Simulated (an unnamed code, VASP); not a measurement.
**Cross-check of Re (Rhenium) between VASP and the unnamed code**

Aim: how closely do two programs agree when they are given the same cell, functional and k mesh? The cell is taken from a series of runs on this material, whose earlier steps may have relaxed, scaled, displaced or heated it; both programs get it as it stands.

Program: the unnamed code. Level of theory: plane waves, with VASP 6.6.1 beside it; r2SCAN with rVV10. Results are calculated unless marked as measured.

### Step 1. The structure

Symmetry: P6_3/mmc, No. 194, hexagonal system. The conventional cell has a = 2.751 Å, b = 2.751 Å, c = 4.441 Å, α = 90.00°, β = 90.00°, γ = 120.00°. Re has 12 Re at 2.73 to 2.75 Å nearest.

### Step 2. VASP: relaxation of cell and atoms, r2SCAN with rVV10

The relaxed volume is the usual yardstick between codes: in a stiff, nearly cubic crystal its relative difference is about their pressure difference at one cell divided by the bulk modulus.

Lines of VASP's logs that name or quote its potential files are left out.

INCAR

```
SYSTEM = Re
PREC = Accurate
ENCUT = 660
EDIFF = 1E-07
NELM = 120
ISMEAR = 1
SIGMA = 0.2
LREAL = .FALSE.
ALGO = Normal
METAGGA = R2SCAN
LUSE_VDW = .TRUE.
IVDW_NL = 2
BPARAM = 11.95
CPARAM = 0.0093
LASPH = .TRUE.
NBANDS = 13
LORBIT = 11
LWAVE = .FALSE.
LCHARG = .FALSE.
ISIF = 3
IBRION = 2
NSW = 80
EDIFFG = -0.005
GGA_COMPAT = .FALSE.
NELMIN = 4
LMIXTAU = .TRUE.
KPAR = 2
```

POSCAR

```
Re
1.0
    2.7509700000      0.0000000000      0.0000000000
   -1.3754850000      2.3824100000      0.0000000000
    0.0000000000      0.0000000000      4.4410780000
Re
2
Direct
    0.3333332634      0.6666665268      0.2499998874
    0.6666667366      0.3333334732      0.7499998874
```

KPOINTS

```
Automatic mesh
0
Gamma
21 21 12
0 0 0
```

The projector-augmented-wave data sets are Re (PBE family, release 64).

Run with:

```console
$ mpirun -np 2 vasp_std
```

Numbers of over 12 decimals in the logs are rounded to 6 here.

The log of the run:

```text
[banner, memory and clock lines left out]
running    2 mpi-ranks, on    1 nodes
 distrk:  each k-point on    1 cores,    2 groups
 distr:  one band on    1 cores,    1 groups

 POSCAR found type information on POSCAR Re
 POSCAR found :  1 types and       2 ions
|                                                                             |
|               ----> ADVICE to this user running VASP <----                  |
|                                                                             |
|     You have switched on vdW-DFT.                                           |
|     This routine was written and supplied by Jiri Klimes. We recommend      |
|     that you carefully read and cite the following publications:            |
|       J. Klimes, D.R. Bowler, A. Michelides                                 |
|          J. Phys.: Cond Matt. 22 022201 (2010)                              |
|       J. Klimes, D.R. Bowler, A. Michelides                                 |
|          Phys. Rev. B. 83, 195131 (2011)                                    |
|     and references therein.                                                 |
|                                                                             |

|                                                                             |
|               ----> ADVICE to this user running VASP <----                  |
|                                                                             |
|     You enforced a specific xc type in the INCAR file but a different       |
|     [... a line on the potential file left out ...]
|     I HOPE YOU KNOW WHAT YOU ARE DOING!                                     |
|                                                                             |

 LDA part: xc-table for (None), standard interpolation
 POSCAR, INCAR and KPOINTS ok, starting setup
 FFT: planning ... GRIDC
 FFT: planning ... GRID_SOFT
 FFT: planning ... GRID
 WAVECAR not read
 entering main loop
       N       E                     dE             d eps       ncg     rms          rms(c)
Total rVV10 correction in eV:      0.2569806    23.2699738
Total rVV10 correction in eV:      0.2569806    23.2699738
DAV:   1    -0.376200321200E+02   -0.37620E+02   -0.80141E+03 15726   0.163E+03
DAV:   2    -0.101680122580E+03   -0.64060E+02   -0.52799E+02 14404   0.357E+02
DAV:   3    -0.105826700125E+03   -0.41466E+01   -0.36426E+01 15309   0.130E+02
DAV:   4    -0.105903390807E+03   -0.76691E-01   -0.75443E-01 13865   0.945E+00
DAV:   5    -0.105904421941E+03   -0.10311E-02   -0.10303E-02 14759   0.143E+00    0.368E+01
Total rVV10 correction in eV:      0.2306896    23.2699738
Total rVV10 correction in eV:      0.2306896    23.2699738
DAV:   6    -0.105014219529E+03    0.89020E+00   -0.30401E-01 15960   0.976E+00    0.200E+01
Total rVV10 correction in eV:      0.2022138    23.2699738
Total rVV10 correction in eV:      0.2022138    23.2699738
DAV:   7    -0.103732858838E+03    0.12814E+01   -0.23049E+00 14315   0.461E+01    0.944E+00
Total rVV10 correction in eV:      0.2087909    23.2699738
Total rVV10 correction in eV:      0.2087909    23.2699738
DAV:   8    -0.104698369398E+03   -0.96551E+00   -0.80129E-01 14930   0.233E+01    0.113E+00
Total rVV10 correction in eV:      0.2071382    23.2699738
Total rVV10 correction in eV:      0.2071382    23.2699738
DAV:   9    -0.104695765078E+03    0.26043E-02   -0.11808E-02 15039   0.223E+00    0.283E-01
Total rVV10 correction in eV:      0.2048247    23.2699738
Total rVV10 correction in eV:      0.2048247    23.2699738
DAV:  10    -0.104684468282E+03    0.11297E-01   -0.50213E-03 16297   0.967E-01    0.661E-01
Total rVV10 correction in eV:      0.2051353    23.2699738
Total rVV10 correction in eV:      0.2051353    23.2699738
DAV:  11    -0.104692736487E+03   -0.82682E-02   -0.13633E-03 15101   0.101E+00    0.698E-02
Total rVV10 correction in eV:      0.2052474    23.2699738
Total rVV10 correction in eV:      0.2052474    23.2699738
DAV:  12    -0.104692818138E+03   -0.81650E-04   -0.68686E-05 14917   0.267E-01    0.536E-02
Total rVV10 correction in eV:      0.2053368    23.2699738
Total rVV10 correction in eV:      0.2053368    23.2699738
DAV:  13    -0.104692847993E+03   -0.29855E-04   -0.17911E-05 14428   0.610E-02    0.214E-02
Total rVV10 correction in eV:      0.2053720    23.2699738
Total rVV10 correction in eV:      0.2053720    23.2699738
DAV:  14    -0.104692853512E+03   -0.55190E-05   -0.26462E-06 14454   0.248E-02    0.384E-03
Total rVV10 correction in eV:      0.2053696    23.2699738
Total rVV10 correction in eV:      0.2053696    23.2699738
DAV:  15    -0.104692854394E+03   -0.88217E-06   -0.10736E-06 14353   0.154E-02    0.570E-03
[...]
DAV:   1    -0.104681058934E+03    0.11795E-01   -0.42300E+00  9373   0.110E+02    0.549E+00
Total rVV10 correction in eV:      0.2118491    23.2699737
Total rVV10 correction in eV:      0.2118491    23.2699737
DAV:   2    -0.104670198784E+03    0.10860E-01   -0.44681E-02 14545   0.763E+00    0.229E+00
Total rVV10 correction in eV:      0.2143418    23.2699737
Total rVV10 correction in eV:      0.2143418    23.2699737
DAV:   3    -0.104663557058E+03    0.66417E-02   -0.13042E-02 14765   0.340E+00    0.718E-02
Total rVV10 correction in eV:      0.2143481    23.2699737
Total rVV10 correction in eV:      0.2143481    23.2699737
DAV:   4    -0.104663683157E+03   -0.12610E-03   -0.54614E-04 15386   0.333E-01    0.790E-02
Total rVV10 correction in eV:      0.2142849    23.2699737
Total rVV10 correction in eV:      0.2142849    23.2699737
DAV:   5    -0.104663793577E+03   -0.11042E-03   -0.11441E-04 13984   0.135E-01    0.173E-02
Total rVV10 correction in eV:      0.2142769    23.2699737
Total rVV10 correction in eV:      0.2142769    23.2699737
DAV:   6    -0.104663873959E+03   -0.80383E-04   -0.34775E-05 15214   0.940E-02    0.759E-03
Total rVV10 correction in eV:      0.2142400    23.2699737
Total rVV10 correction in eV:      0.2142400    23.2699737
DAV:   7    -0.104663879358E+03   -0.53992E-05   -0.11902E-05 16342   0.595E-02    0.504E-03
Total rVV10 correction in eV:      0.2142367    23.2699737
Total rVV10 correction in eV:      0.2142367    23.2699737
DAV:   8    -0.104663883051E+03   -0.36923E-05   -0.18933E-06 14673   0.225E-02    0.900E-04
Total rVV10 correction in eV:      0.2142364    23.2699737
Total rVV10 correction in eV:      0.2142364    23.2699737
DAV:   9    -0.104663883691E+03   -0.64052E-06   -0.12735E-08  6253   0.280E-03    0.126E-03
Total rVV10 correction in eV:      0.2142366    23.2699737
Total rVV10 correction in eV:      0.2142366    23.2699737
DAV:  10    -0.104663883833E+03   -0.14172E-06   -0.80308E-09  5738   0.376E-03    0.201E-03
Total rVV10 correction in eV:      0.2142376    23.2699737
Total rVV10 correction in eV:      0.2142376    23.2699737
DAV:  11    -0.104663884068E+03   -0.23503E-06   -0.16323E-08  5408   0.424E-03    0.286E-04
Total rVV10 correction in eV:      0.2142378    23.2699737
Total rVV10 correction in eV:      0.2142378    23.2699737
DAV:  12    -0.104663884077E+03   -0.86130E-08   -0.13085E-08  5228   0.418E-03
Total rVV10 correction in eV:      0.2142381    23.2699737
Total rVV10 correction in eV:      0.2142381    23.2699737
Total rVV10 correction in eV:      0.2142379    23.2699737
Total rVV10 correction in eV:      0.2142379    23.2699737
   2 F= -.10466388E+03 E0= -.10466403E+03  d E =0.289704E-01
[...]
3 F= -.10469458E+03 E0= -.10469473E+03  d E =-.172376E-02
[...]
4 F= -.10469459E+03 E0= -.10469476E+03  d E =-.156746E-04
 trial-energy change:   -0.000016  1 .order   -0.000015   -0.000128    0.000099
 step:   0.4787(harm=  0.4730)  dis= 0.00000  next Energy=  -104.694615 (dE=-0.368E-04)
 bond charge predicted
       N       E                     dE             d eps       ncg     rms          rms(c)
Total rVV10 correction in eV:      0.2069805    23.2699738
Total rVV10 correction in eV:      0.2069805    23.2699738
DAV:   1    -0.104694639281E+03   -0.45393E-04   -0.25232E-03 13603   0.165E+00    0.289E-02
Total rVV10 correction in eV:      0.2069906    23.2699738
Total rVV10 correction in eV:      0.2069906    23.2699738
DAV:   2    -0.104694615516E+03    0.23764E-04   -0.25863E-05 15933   0.730E-02    0.138E-02
Total rVV10 correction in eV:      0.2070006    23.2699738
Total rVV10 correction in eV:      0.2070006    23.2699738
DAV:   3    -0.104694613584E+03    0.19320E-05   -0.57978E-06 14563   0.290E-02    0.386E-03
Total rVV10 correction in eV:      0.2070019    23.2699738
Total rVV10 correction in eV:      0.2070019    23.2699738
DAV:   4    -0.104694614313E+03   -0.72921E-06   -0.18700E-06 13544   0.236E-02    0.260E-03
Total rVV10 correction in eV:      0.2070006    23.2699738
Total rVV10 correction in eV:      0.2070006    23.2699738
DAV:   5    -0.104694614803E+03   -0.48922E-06   -0.58284E-07  9924   0.195E-02    0.116E-03
Total rVV10 correction in eV:      0.2070007    23.2699738
Total rVV10 correction in eV:      0.2070007    23.2699738
DAV:   6    -0.104694615074E+03   -0.27142E-06   -0.50482E-08  4908   0.948E-03    0.667E-04
Total rVV10 correction in eV:      0.2070007    23.2699738
Total rVV10 correction in eV:      0.2070007    23.2699738
DAV:   7    -0.104694615117E+03   -0.42808E-07   -0.39553E-08  4818   0.390E-03
Total rVV10 correction in eV:      0.2070008    23.2699738
Total rVV10 correction in eV:      0.2070008    23.2699738
Total rVV10 correction in eV:      0.2070007    23.2699738
Total rVV10 correction in eV:      0.2070007    23.2699738
   5 F= -.10469462E+03 E0= -.10469478E+03  d E =-.369048E-04
 curvature:  -0.24 expect dE=-0.578E-07 dE for cont linesearch -0.133E-07
 trial: gam= 0.00000 g(F)=  0.598E-43 g(S)=  0.242E-06 ort =-0.294E-05 (trialstep = 0.766E+00)
 search vector abs. value=  0.242E-06
 reached required accuracy - stopping structural energy minimisation
```

OUTCAR, selected parts (step 2):

```text
ion  position               nearest neighbor table
   1  0.333  0.667  0.250-   2 2.73   2 2.73   2 2.73   2 2.73   2 2.73   2 2.73
   2  0.667  0.333  0.750-   1 2.73   1 2.73   1 2.73   1 2.73   1 2.73   1 2.73

  LATTYP: Found a hexagonal cell.
 ALAT       =     2.7509700000
 C/A-ratio  =     1.6143680229

 Subroutine GETGRP returns: Found 24 space group operations
 (whereof 12 operations were pure point group operations)

The static configuration has the point symmetry D_3d.
 The point group associated with its full space group is D_6h.

 Found    336 irreducible k-points:

   k-points           NKPTS =    336   k-points in BZ     NKDIM =    336   number of bands    NBANDS=     13

   dimension x,y,z NGX =    24 NGY =   24 NGZ =   40
   dimension x,y,z NGXF=    48 NGYF=   48 NGZF=   80

   ENCUT  =  660.0 eV  48.51 Ry    6.96 a.u.   5.76  5.76  9.30*2*pi/ulx,y,z

   NELECT =      14.0000    total number of electrons

 k-points in reciprocal lattice and weights: Automatic mesh
   0.00000000  0.00000000  0.00000000       0.000
   0.04761905 -0.00000000  0.00000000       0.001
   0.09523810  0.00000000  0.00000000       0.001
   0.14285714  0.00000000  0.00000000       0.001
   0.19047619  0.00000000  0.00000000       0.001
   0.23809524 -0.00000000  0.00000000       0.001
   0.28571429 -0.00000000  0.00000000       0.001
   0.33333333 -0.00000000  0.00000000       0.001
   0.38095238  0.00000000  0.00000000       0.001
[...]
0.33333333  0.28571429  0.50000000       0.002
   0.33333333  0.33333333  0.50000000       0.000

 average (electrostatic) potential at core
       1 -44.7561       2 -44.7561

 E-fermi :   7.7216

 k-point     1 :       0.0000    0.0000    0.0000
  band No.  band energies     occupation
    ...
      3       6.0629      2.00000
      4       6.1044      2.00000
      5       6.1044      2.00000
      6       6.9715      2.00000
      7       6.9715      2.00000
      8       7.9712     -0.07075
      9       7.9712     -0.07075
     10       8.2533     -0.00111
     11      11.2807     -0.00000
     12      11.2807     -0.00000
    ...

 k-point     2 :       0.0476   -0.0000    0.0000
  band No.  band energies     occupation
    ...
      4       6.1938      2.00000
      5       6.3743      2.00000
      6       6.8986      2.00000
      7       7.0560      2.00003
      8       7.7505      0.75815
      9       7.8942     -0.00896
     10       8.0241     -0.05421
     11      11.3324     -0.00000
     12      11.7337      0.00000
     13      18.3213      0.00000

 k-point     3 :       0.0952    0.0000    0.0000
  band No.  band energies     occupation
    ...
      5       6.5999      2.00000
      6       6.7750      2.00000
      7       6.9575      2.00000
      8       7.3066      2.01245
      9       7.6854      1.30110
     10       7.8441      0.14906
     11      11.4674     -0.00000
     12      12.7236      0.00000
     13      18.2936      0.00000

  Total       -0.0008572     -0.0008572     -0.0029261     -0.0000000      0.0000000      0.0000000
  in kB       -0.0468637     -0.0468637     -0.1599771     -0.0000000      0.0000000      0.0000000
  external PRESSURE =      -0.0845682 kB  Pullay stress =       0.0000000 kB

  energy-cutoff  :      660.00
  volume of cell :       29.31
      direct lattice vectors                 reciprocal lattice vectors
     2.755492771  0.000000000  0.000000000     0.362911495  0.209527041  0.000000000
    -1.377746386  2.386326835 -0.000000000    -0.000000000  0.419054081  0.000000000
    -0.000000000 -0.000000000  4.456739022    -0.000000000  0.000000000  0.224379304

 POSITION                                       TOTAL-FORCE (eV/Angst)
 -----------------------------------------------------------------------------------
     -0.00000      1.59088      1.11418         0.000000     -0.000000      0.000000
      1.37775      0.79544      3.34255        -0.000000      0.000000      0.000000
 -----------------------------------------------------------------------------------
    total drift:                                0.000000     -0.000007      0.000012

  FREE ENERGIE OF THE ION-ELECTRON SYSTEM (eV)
  ---------------------------------------------------
  free  energy   TOTEN  =      -104.6946151168 eV

  energy  without entropy=     -104.6951085579  energy(sigma->0) =     -104.69477960

 reached required accuracy - stopping structural energy minimisation

 total charge
# of ion       s       p       d       tot
------------------------------------------
    1        0.620   0.689   4.834   6.143
    2        0.620   0.689   4.834   6.143
--------------------------------------------------
tot          1.239   1.379   9.668  12.287

[... 3 further parts left out ...]
```

The data set Re keeps the semicore shell frozen, which is cheaper and a little less accurate. The run keeps the 24 symmetry operations of its start, so it cannot find a distortion of lower symmetry.

(Continued in part 2 of 2.)

[Lines on the potential files, build, host, timing and source positions are cut from VASP's logs without a mark.]

[Logs are printed without paths, hosts, clocks, repeated set-up lines and the standing remarks that a program may print on its own settings, such as how far it seeks lower states.]

[Hosts, paths, dates, database ids (printed as entryN), source tags and the programs' standing remarks are cut or masked in the printed files.]

[VASP runs that did not converge can be left out without a line of their own.]
